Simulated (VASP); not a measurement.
# InAg (Pm-3m) in VASP: single point with PBEsol

Aim: the single point of InAg with PBEsol.

Everything below comes from runs of VASP 6.6.1. Logs are shortened: lines on timing, memory, paths and dates and some standing lists are left out, and cuts for length are marked.

## 1. The cell of the first run

Symmetry: Pm-3m, No. 221, cubic system. The conventional cell has a = 3.465 Å, b = 3.465 Å, c = 3.465 Å, α = 90.00°, β = 90.00°, γ = 90.00°. Within 4.0 Å of In (site symmetry m-3m) lie 8 Ag at 3.00 Å and 6 In at 3.46 Å. Within 4.0 Å of Ag (site symmetry m-3m) lie 8 In at 3.00 Å and 6 Ag at 3.46 Å.

## 2. Single point, PBEsol

INCAR

```
SYSTEM = InAg
PREC = Accurate
ENCUT = 500
EDIFF = 1E-6
ISMEAR = 0
SIGMA = 0.1
LREAL = .False.
LASPH = .True.
NELM = 120
ALGO = Normal
ISIF = 2
LWAVE = .False.
LCHARG = .True.
GGA = PS
LELF = .True.
LVHAR = .True.
NBANDS = 19
GGA_COMPAT = .False.
```

KPOINTS

```
Automatic mesh
0
Gamma
  6 6 6
  0 0 0
```

POSCAR

```
InAg
1.0
    3.4647886600      0.0000000000      0.0000000000
    0.0000000000      3.4647886600      0.0000000000
    0.0000000000      0.0000000000      3.4647886600
In Ag
1 1
Direct
    0.5000000000      0.5000000000      0.5000000000
    0.0000000000      0.0000000000      0.0000000000
```

Potentials or basis: VASP PAW PBE potentials, release 64 (In_d, Ag).

Launch:

```bash
$ cat potpaw_PBE.64/In_d/POTCAR potpaw_PBE.64/Ag/POTCAR > POTCAR
$ mpirun -np 1 vasp_std > vasp.out
```

OUTCAR:

```text
SYSTEM = InAg
   PREC = Accurate
   ENCUT = 500
   EDIFF = 1E-6
   ISMEAR = 0
   LREAL = .False.
   LASPH = .True.
   NELM = 120
   ISIF = 2
   GGA = PS

 ion  position               nearest neighbor table
   1  0.500  0.500  0.500-   2 3.00   2 3.00   2 3.00   2 3.00   2 3.00   2 3.00   2 3.00   2 3.00

   2  0.000  0.000  0.000-   1 3.00   1 3.00   1 3.00   1 3.00   1 3.00   1 3.00   1 3.00   1 3.00

  LATTYP: Found a simple cubic cell.
 ALAT       =     3.4647886600

  Lattice vectors:

 A1 = (   3.4647886600,   0.0000000000,   0.0000000000)
 A2 = (   0.0000000000,   3.4647886600,   0.0000000000)
 A3 = (   0.0000000000,   0.0000000000,   3.4647886600)

Analysis of symmetry for initial positions (statically):
=====================================================================
 Subroutine PRICEL returns:
 Original cell was already a primitive cell.

 Routine SETGRP: Setting up the symmetry group for a
 simple cubic supercell.

 Subroutine GETGRP returns: Found 48 space group operations
[... 9 lines left out ...]

 Routine SETGRP: Setting up the symmetry group for a
 simple cubic supercell.

 Subroutine GETGRP returns: Found 48 space group operations
[... 11 lines left out ...]
                                     Primitive cell

  volume of cell :      41.5940

  direct lattice vectors                    reciprocal lattice vectors
     3.464788660  0.000000000  0.000000000     0.288617892  0.000000000  0.000000000
     0.000000000  3.464788660  0.000000000     0.000000000  0.288617892  0.000000000
     0.000000000  0.000000000  3.464788660     0.000000000  0.000000000  0.288617892

  length of vectors
     3.464788660  3.464788660  3.464788660     0.288617892  0.288617892  0.288617892

  position of ions in fractional coordinates (direct lattice)
     0.500000000  0.500000000  0.500000000
     0.000000000  0.000000000  0.000000000

  ion indices of the primitive-cell ions
   primitive index   ion index
                 1           1
                 2           2

----------------------------------------------------------------------------------------

 KPOINTS: Automatic mesh

Automatic generation of k-mesh.
 Grid dimensions read from file:
 generate k-points for:    6    6    6

 Generating k-lattice:

  Cartesian coordinates                     Fractional coordinates (reciprocal lattice)
     0.048102982  0.000000000  0.000000000     0.166666667  0.000000000  0.000000000
     0.000000000  0.048102982  0.000000000     0.000000000  0.166666667  0.000000000
     0.000000000  0.000000000  0.048102982     0.000000000  0.000000000  0.166666667

  Length of vectors
     0.048102982  0.048102982  0.048102982

  Shift w.r.t. Gamma in fractional coordinates (k-lattice)
     0.000000000  0.000000000  0.000000000

 Subroutine IBZKPT returns following result:
 ===========================================

 Found     20 irreducible k-points:

 Following reciprocal coordinates:
            Coordinates               Weight
  0.000000  0.000000  0.000000      1.000000
  0.166667  0.000000  0.000000      6.000000
  0.333333  0.000000  0.000000      6.000000
  0.500000  0.000000  0.000000      3.000000
  0.166667  0.166667  0.000000     12.000000
  0.333333  0.166667  0.000000     24.000000
[... 12 lines left out ...]
  0.500000  0.500000  0.333333      6.000000
  0.500000  0.500000  0.500000      1.000000
   k-points           NKPTS =     20   k-points in BZ     NKDIM =     20   number of bands    NBANDS=     19
   number of dos      NEDOS =    301   number of ions     NIONS =      2
   total plane-waves  NPLWV =  21952
   dimension x,y,z NGX =    28 NGY =   28 NGZ =   28
   dimension x,y,z NGXF=    56 NGYF=   56 NGZF=   56
   ions per type =               1   1
   NGX,Y,Z   is equivalent  to a cutoff of  13.43, 13.43, 13.43 a.u.
   NGXF,Y,Z  is equivalent  to a cutoff of  26.87, 26.87, 26.87 a.u.
 SYSTEM =  InAg
   PREC   = accura    normal or accurate (medium, high low for compatibility)
   ISTART =      0    job   : 0-new  1-cont  2-samecut
   ICHARG =      2    charge: 1-file 2-atom 10-const
   ISPIN  =      1    spin polarized calculation?
   LNONCOLLINEAR =      F non collinear calculations
   LSORBIT =      F    spin-orbit coupling
   LASPH  =      T    aspherical Exc in radial PAW
   ENCUT  =  500.0 eV  36.75 Ry    6.06 a.u.   6.32  6.32  6.32*2*pi/ulx,y,z
   NELM   =    120;   NELMIN=  2; NELMDL= -5     # of ELM steps
   EDIFF  = 0.1E-05   stopping-criterion for ELM
   LREAL  =      F    real-space projection
   EDIFFG = 0.1E-04   stopping-criterion for IOM
   NSW    =      0    number of steps for IOM
   IBRION =     -1    ionic relax: 0-MD 1-quasi-New 2-CG
   NFREE  =      0    steps in history (QN), initial steepest desc. (CG)
   ISIF   =      2    stress and relaxation
   ISYM   =      2    0-nonsym 1-usesym 2-fastsym
   POTIM  = 0.5000    time-step for ionic-motion
   TEBEG  =    0.0;   TEEND  =   0.0 temperature during run
   PSTRESS=    0.0 pullay stress
   NELECT =      24.0000    total number of electrons
   NUPDOWN=      -1.0000    fix difference up-down
   EMIN   =  10.00;   EMAX   =-10.00  energy-range for DOS
   EFERMI =   0.00;   METHOD = LEGACY
   ISMEAR =     0;   SIGMA  =   0.10  broadening in eV -4-tet -1-fermi 0-gaus
   EFERMI_NEDOS =   21; number of points for ismear=-14 and -15
   IALGO  =     38    algorithm
   IMIX   =      4    mixing-type and parameters
     AMIX     =   0.40;   BMIX     =  1.00
     AMIX_MAG =   1.60;   BMIX_MAG =  1.00
  volume/ion in A,a.u.               =      20.80       140.34
  Fermi-wavevector in a.u.,A,eV,Ry     =   1.362914  2.575534 25.273297  1.857535
  Thomas-Fermi vector in A             =   2.489362
   LORBIT       =      0    0 simple, 1 ext, 2 COOP (PROOUT), +10 PAW based schemes
   GGA     = PS    functional components
   LHFCALC =     F    Hartree Fock is set to
   AEXX    =    0.0000 exact exchange contribution
   IVDW    =     0    specifies the selected vdW correction
   LEPSILON=     F    determine dielectric tensor
   LRPA    =     F    only Hartree local field effects (RPA)
 non-spin polarized calculation
 Gauss-broadening in eV      SIGMA  =   0.10
  energy-cutoff  :      500.00
  volume of cell :       41.59
 maximum number of plane-waves:      1068
 NGX is ok and might be reduce to    28
   NGX = 13   NGY = 13   NGZ = 13

 number of electron      24.0000007 magnetization

 Free energy of the ion-electron system (eV)
  ---------------------------------------------------
  ext. energy  EPLUGINS =         0.00000000
  ---------------------------------------------------
  free energy    TOTEN  =        -6.23851378 eV

  energy without entropy =       -6.23435303  energy(sigma->0) =       -6.23643341

 E-fermi :   8.3792     XC(G=0): -11.4304

 val. band max:        8.3034129611   @ k =   0.3333   0.3333   0.1667
 cond. band min:       8.5074619561   @ k =   0.5000   0.5000   0.3333
 fundamental gap:      0.2040489949
 Fermi energy:         8.3791792530

 k-point     1 :       0.0000    0.0000    0.0000
  band No.  band energies     occupation
      1      -6.3491      2.00000
      2      -6.3491      2.00000
      3      -6.0974      2.00000
      4      -6.0974      2.00000
      5      -6.0974      2.00000
      6      -1.1071      2.00000
[... 11 lines left out ...]
     18      23.3638      0.00000
     19      23.3638      0.00000

 k-point     2 :       0.1667    0.0000    0.0000
  band No.  band energies     occupation
      1      -6.3411      2.00000
      2      -6.2922      2.00000
      3      -6.1155      2.00000
      4      -6.1155      2.00000
      5      -6.0927      2.00000
      6      -0.7269      2.00000
[... 11 lines left out ...]
     18      22.0160      0.00000
     19      22.3156      0.00000

 k-point     3 :       0.3333    0.0000    0.0000
  band No.  band energies     occupation
      1      -6.3252      2.00000
      2      -6.1790      2.00000
      3      -6.1512      2.00000
      4      -6.1512      2.00000
      5      -6.0831      2.00000
      6       0.3855      2.00000
[... 11 lines left out ...]
     18      19.2922      0.00000
     19      19.5307      0.00000

 k-point     4 :       0.5000    0.0000    0.0000
  band No.  band energies     occupation
      1      -6.3172      2.00000
      2      -6.1690      2.00000
      3      -6.1690      2.00000
      4      -6.1227      2.00000
      5      -6.0783      2.00000
      6       1.8591      2.00000
[... 11 lines left out ...]
     18      17.2034      0.00000
     19      17.5824      0.00000

 k-point     5 :       0.1667    0.1667    0.0000
  band No.  band energies     occupation
      1      -6.3111      2.00000
      2      -6.2580      2.00000
      3      -6.1391      2.00000
      4      -6.1185      2.00000
      5      -6.1071      2.00000
      6      -0.3573      2.00000
[... 11 lines left out ...]
     18      19.3570      0.00000
     19      21.7790      0.00000

 k-point     6 :       0.3333    0.1667    0.0000
  band No.  band energies     occupation
      1      -6.2897      2.00000
      2      -6.1857      2.00000
      3      -6.1534      2.00000
      4      -6.1511      2.00000
      5      -6.1068      2.00000
      6       0.6931      2.00000
[... 11 lines left out ...]
     18      19.5705      0.00000
     19      20.1975      0.00000

 k-point     7 :       0.5000    0.1667    0.0000
  band No.  band energies     occupation
      1      -6.2820      2.00000
      2      -6.2086      2.00000
      3      -6.1724      2.00000
      4      -6.1048      2.00000
      5      -6.0948      2.00000
      6       1.8061      2.00000
[... 11 lines left out ...]
     18      18.5975      0.00000
     19      20.6853      0.00000

 k-point     8 :       0.3333    0.3333    0.0000
  band No.  band energies     occupation
      1      -6.2549      2.00000
      2      -6.2466      2.00000
      3      -6.1611      2.00000
      4      -6.1500      2.00000
      5      -6.0650      2.00000
      6       1.3960      2.00000
[... 168 lines left out ...]
 k-point    16 :       0.5000    0.5000    0.1667
  band No.  band energies     occupation
      1      -6.3104      2.00000
      2      -6.2062      2.00000
      3      -6.2062      2.00000
      4      -6.1586      2.00000
      5      -5.9612      2.00000
      6       1.9144      2.00000
[... 11 lines left out ...]
     18      17.1349      0.00000
     19      24.3598      0.00000

 k-point    17 :       0.3333    0.3333    0.3333
  band No.  band energies     occupation
      1      -6.2473      2.00000
      2      -6.2285      2.00000
      3      -6.2285      2.00000
      4      -6.0583      2.00000
      5      -6.0583      2.00000
      6       1.9759      2.00000
[... 11 lines left out ...]
     18      18.1416      0.00000
     19      25.3069      0.00000

 k-point    18 :       0.5000    0.3333    0.3333
  band No.  band energies     occupation
      1      -6.2705      2.00000
      2      -6.2506      2.00000
      3      -6.2290      2.00000
      4      -6.0561      2.00000
      5      -5.9945      2.00000
      6       2.2089      2.00000
[... 11 lines left out ...]
     18      16.2595      0.00000
     19      26.2755      0.00000

 k-point    19 :       0.5000    0.5000    0.3333
  band No.  band energies     occupation
      1      -6.2871      2.00000
      2      -6.2526      2.00000
      3      -6.2526      2.00000
      4      -6.0248      2.00000
      5      -5.9586      2.00000
      6       2.3171      2.00000
[... 11 lines left out ...]
     18      13.8668      0.00000
     19      28.2511      0.00000

 k-point    20 :       0.5000    0.5000    0.5000
  band No.  band energies     occupation
      1      -6.2755      2.00000
      2      -6.2755      2.00000
      3      -6.2755      2.00000
      4      -5.9573      2.00000
      5      -5.9573      2.00000
      6       2.5641      2.00000
[... 11 lines left out ...]
     18      11.5359      0.00000
     19      31.4040      0.00000

------------------------ aborting loop because EDIFF is reached ----------------------------------------

  FORCE on cell =-STRESS in cart. coord.  units (eV):
  Direction    XX          YY          ZZ          XY          YZ          ZX
  --------------------------------------------------------------------------------------
  -------------------------------------------------------------------------------------
  Total       -0.5507026     -0.5507026     -0.5507026     -0.0000000     -0.0000000     -0.0000000
  in kB      -21.2127743    -21.2127743    -21.2127743     -0.0000000     -0.0000000     -0.0000000
  external PRESSURE =     -21.2127743 kB  Pullay stress =       0.0000000 kB

 VOLUME and BASIS-vectors are now :
 -----------------------------------------------------------------------------
  energy-cutoff  :      500.00
  volume of cell :       41.59
      direct lattice vectors                 reciprocal lattice vectors
     3.464788660  0.000000000  0.000000000     0.288617892  0.000000000  0.000000000
     0.000000000  3.464788660  0.000000000     0.000000000  0.288617892  0.000000000
     0.000000000  0.000000000  3.464788660     0.000000000  0.000000000  0.288617892

 POSITION                                       TOTAL-FORCE (eV/Angst)
 -----------------------------------------------------------------------------------
      1.73239      1.73239      1.73239         0.000000      0.000000      0.000000
      0.00000      0.00000      0.00000         0.000000      0.000000      0.000000
 -----------------------------------------------------------------------------------
    total drift:                                0.000000      0.000000      0.000000

  FREE ENERGIE OF THE ION-ELECTRON SYSTEM (eV)
  ---------------------------------------------------
  free  energy   TOTEN  =        -6.2385137850 eV

  energy  without entropy=       -6.2343530328  energy(sigma->0) =       -6.23643341
```

It took 12 s on 1 thread of AMD EPYC 7R43 (Zen 3), shared host; peak memory 0.13 GiB.

What came out:

```
Free energy            : -6.2385 eV
Pressure               : -2.1 GPa
Band gap on the k mesh : zero (band 12 reaches 11.54 eV, above the bottom of band 13 at 7.20 eV)
```

Levels at points of the mesh, in eV from the Fermi level:
| k point | band 8 | band 9 | band 10 | band 11 | band 12 | band 13 | band 14 | band 15 | band 16 | band 17 |
| --- | --- | --- | --- | --- | --- | --- | --- | --- | --- | --- |
| (0.00, 0.00, 0.00) | -5.37 | -4.55 | -4.55 | -4.55 | 3.16 | 3.16 | 3.16 | 6.13 | 8.35 | 8.35 |
| (0.50, 0.00, 0.00) | -5.35 | -5.03 | -5.03 | -4.58 | -3.40 | 7.22 | 7.22 | 8.58 | 8.58 | 8.59 |
| (0.50, 0.50, 0.00) | -4.77 | -4.77 | -4.22 | -2.47 | -2.47 | -1.16 | 0.33 | 7.82 | 9.99 | 9.99 |
| (0.50, 0.50, 0.50) | -5.82 | -4.20 | -4.20 | -1.19 | 2.31 | 2.31 | 2.31 | 2.57 | 2.57 | 2.57 |

Caveat: the PAW data sets were made with another functional, which shifts forces and pressure a little; spin-orbit coupling is left out, which moves the levels of the heavy elements.
